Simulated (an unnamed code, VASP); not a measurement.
# InP: VASP beside the unnamed code, part 2 of 2

One calculation is typed for both programs; each brings its own data sets. How far apart do they land? Of the first pair: The structure shown is the start of the unnamed-code relaxation below; VASP solves that cell, so the two are compared at the walk's first step.

VASP 6.6.1 and the unnamed code.

So far. Step 3 (VASP: single point, PBE, start cell, pair 1): The run ends at a pressure of 1.17 GPa, with forces up to 0.080 eV/Å. Step 6 (VASP: single point, PBE, cell relaxed in part, pair 2): The run ends at a pressure of 0.82 GPa, with forces up to 8.6e-4 eV/Å.

**7. Comparison**

What differs besides the data sets and the points named for the pairs above, as far as they apply: the cutoff is 420 eV in the unnamed code and 500 eV in VASP; the unnamed code's pressure holds a Pulay correction, VASP's none. Total energies have different zeros and are not compared.

Compared:

```
              quantity  unnamed  VASP  difference
        pressure (GPa)    0.88   0.82       +0.06
gap on the k mesh (eV)   0.349  0.346      +0.002
```

A gap on the mesh is an upper bound, since the band edges may lie between its points.

**8. The unnamed code: relaxation, PBE**

This run makes the geometry at which the two programs are then compared. The cell compared in this pair holds 52.41 Å³, against 52.15 Å³ for the pair before.

The structure compared here is the end of the unnamed-code relaxation.

The input, input.yaml:

```yaml
crystal:
  lattice:
    - [-0.0302074692, 2.9504701151, 2.995135276]
    - [2.9504701151, -0.0302074692, 2.995135276]
    - [2.9202626459, 2.9202626459, 0.0]
  atoms:
    - { symbol: P, position: [0.7491746142, 0.7491746142, 0.7508253858] }
    - { symbol: In, position: [0.0008253858, 0.0008253858, -0.0008253858] }
  conventional_axes: [[0, 0, 1], [1, -1, 0], [1, 1, -1]]
kpoints:
  mp_grid: { grid: [20, 20, 20] }
hamiltonian:
  xc: pbe
  pseudopotentials: { kind: paw, paw: { folder: soft_1 } }
scf:
  occupations: { method: gaussian, width: 0.02 }
output:
  forces: true
  stress: true
  eigenvalues: true
relax:
  adjacent_minimum: "off"
  f_tol: 0.001
  max_steps: 60
  cell: { stress_tol: 0.01, fix: [a, angles] }
```

Run with:

```bash
$ dft run input.yaml --threads 4 --pin off --max-ram 10240MiB --backend cpu --events-out ev --progress --plain --runs-dir out
```

Numbers of over 12 decimals in the logs are rounded to 6 here.

The log of the run:

```text
[...]
Crystal: 2 atoms, lattice volume = 52.141 Å³
Basis set: ecut = 420 eV, 991 PW (Γ), exchange–correlation on 60×60×60 points (8 copies of the dense FFT grid, shifted against one another)
Bands: 13, of which v1, the nominal top of the filled ones, is band 9 counted from 1 (8 counted from 0)
Symmetry: 4 space group operations
[...]
k-points: 1166 of 8000 (time reversal used)
[...]
k-point 1165: bands = [... 5 lower, -2.5634, 0.8705, 4.3101, 4.5176, 8.3805, 8.9589, 15.3574, 15.8354]
--- Relaxed structure (3 steps of the walk, 3 accepted, 1 SCFs on fresh bases) ---
[...]
cell:  # Å, volume = 52.4150 Å³
    - [-0.030418, 2.950681, 3.010420]
    - [2.950681, -0.030418, 3.010420]
    - [2.9202626459, 2.9202626459, 0.0]
  atoms:
    - { symbol: P, position: [0.748348, 0.748348, 0.751652] }
    - { symbol: In, position: [0.0016522, 0.0016522, -0.0016522] }
[key lines of the parts left out:]
SCF converged after 6 iterations
Free energy (F): -6354.071242 eV
Fermi energy:    6.815581 eV
P = ⅓ Tr σ = 0.5791 GPa (5.791 kbar)
```

It took 95 s on 4 threads of Arm Neoverse V1, shared host; peak memory 1.2 GiB.

**9. VASP: single point, PBE, cell relaxed in part, pair 3**

The same cell, functional, mesh and smearing now go to VASP, with its own data sets.

The input, INCAR:

```
SYSTEM = InP
PREC = Accurate
ENCUT = 500
EDIFF = 1E-06
NELM = 120
ISMEAR = 0
SIGMA = 0.02
LREAL = .FALSE.
ALGO = Normal
GGA = PE
NBANDS = 15
LORBIT = 11
LWAVE = .FALSE.
LCHARG = .FALSE.
ISIF = 2
LASPH = .TRUE.
GGA_COMPAT = .FALSE.
EFERMI = MIDGAP
KPAR = 2
```

The input, POSCAR:

```
InP
1.0
   -0.0304180877      2.9506807336      3.0104202215
    2.9506807336     -0.0304180877      3.0104202215
    2.9202626459      2.9202626459      0.0000000000
P In
1 1
Direct
    0.7483477999      0.7483477999      0.7516522001
    0.0016522001      0.0016522001      0.9983477999
```

The input, KPOINTS:

```
Automatic mesh
0
Gamma
20 20 20
0 0 0
```

The projector-augmented-wave data sets are P and In_d (PBE family, release 64).

Run with:

```bash
$ mpirun -np 2 vasp_std
```

The log of the run:

```text
[... set-up lines as in an earlier step ...]
 entering main loop
       N       E                     dE             d eps       ncg     rms          rms(c)
DAV:   1     0.110979995865E+03    0.11098E+03   -0.82635E+03 35159   0.128E+03
DAV:   2    -0.112712457141E+01   -0.11211E+03   -0.10773E+03 37969   0.303E+02
DAV:   3    -0.859770992652E+01   -0.74706E+01   -0.74202E+01 45452   0.788E+01
DAV:   4    -0.879818547089E+01   -0.20048E+00   -0.20040E+00 44142   0.142E+01
[...]
DAV:  11    -0.840292830584E+01   -0.69040E-04   -0.70419E-05 41742   0.661E-02    0.179E-02
DAV:  12    -0.840293234712E+01   -0.40413E-05   -0.14401E-05 47853   0.572E-02    0.149E-02
DAV:  13    -0.840293268589E+01   -0.33877E-06   -0.98237E-07 31448   0.711E-03
   1 F= -.84029327E+01 E0= -.84029327E+01  d E =-.181997E-45
```

Parts of OUTCAR (step 9):

```text
  Total        0.2636269      0.2636269     -0.0192033      0.2857529      0.0000000      0.0000000
  in kB        8.0583279      8.0583279     -0.5869899      8.7346566      0.0000000      0.0000000
  external PRESSURE =       5.1765553 kB  Pullay stress =       0.0000000 kB

 POSITION                                       TOTAL-FORCE (eV/Angst)
 -----------------------------------------------------------------------------------
      4.38039      4.38039      4.50568         0.000000      0.000000      0.000641
      2.92026      2.92026      0.00995        -0.000000     -0.000000     -0.000641
 -----------------------------------------------------------------------------------
    total drift:                               -0.000015     -0.000015      0.000373

  FREE ENERGIE OF THE ION-ELECTRON SYSTEM (eV)
  ---------------------------------------------------
  free  energy   TOTEN  =        -8.4029326859 eV

  energy  without entropy=       -8.4029326859  energy(sigma->0) =       -8.40293269

[... 1 part as in an earlier step ...]

[... 2 further parts left out ...]
[key lines of the parts left out:]
E-fermi :   5.0447
```

The run ends at a pressure of 0.52 GPa, with forces up to 6.4e-4 eV/Å.

**10. Differences**

The two programs side by side:

```
              quantity  unnamed  VASP  difference
        pressure (GPa)    0.58   0.52       +0.06
gap on the k mesh (eV)   0.387  0.385      +0.002
```

A gap on the mesh is an upper bound, since the band edges may lie between its points.

**11. What came out**

- r.m.s. force difference (single point, PBE, start cell, pair 1): 0.86 meV/Å
- difference in gap on the k mesh (single point, PBE, cell relaxed in part, pair 2): 0.0023 eV
- difference in gap on the k mesh (single point, PBE, cell relaxed in part, pair 3): 0.0021 eV

What this shows: The r.m.s. force difference is 0.86 meV/Å (single point, PBE, start cell, pair 1), within the 12 meV/Å picked in this series as the mark of a large difference. 2 further pairs of this series are not shown here. Such differences can come from data sets, numerical settings and the points named under the comparisons, not from the functional's error against experiment.

[Lines on the potential files, build, host, timing and source positions are cut from VASP's logs without a mark.]

[Logs are printed without paths, hosts, clocks, repeated set-up lines and the standing remarks that a program may print on its own settings, such as how far it seeks lower states.]

[Hosts, paths, dates, database ids (printed as entryN), source tags and the programs' standing remarks are cut or masked in the printed files.]

[VASP runs that did not converge can be left out without a line of their own.]
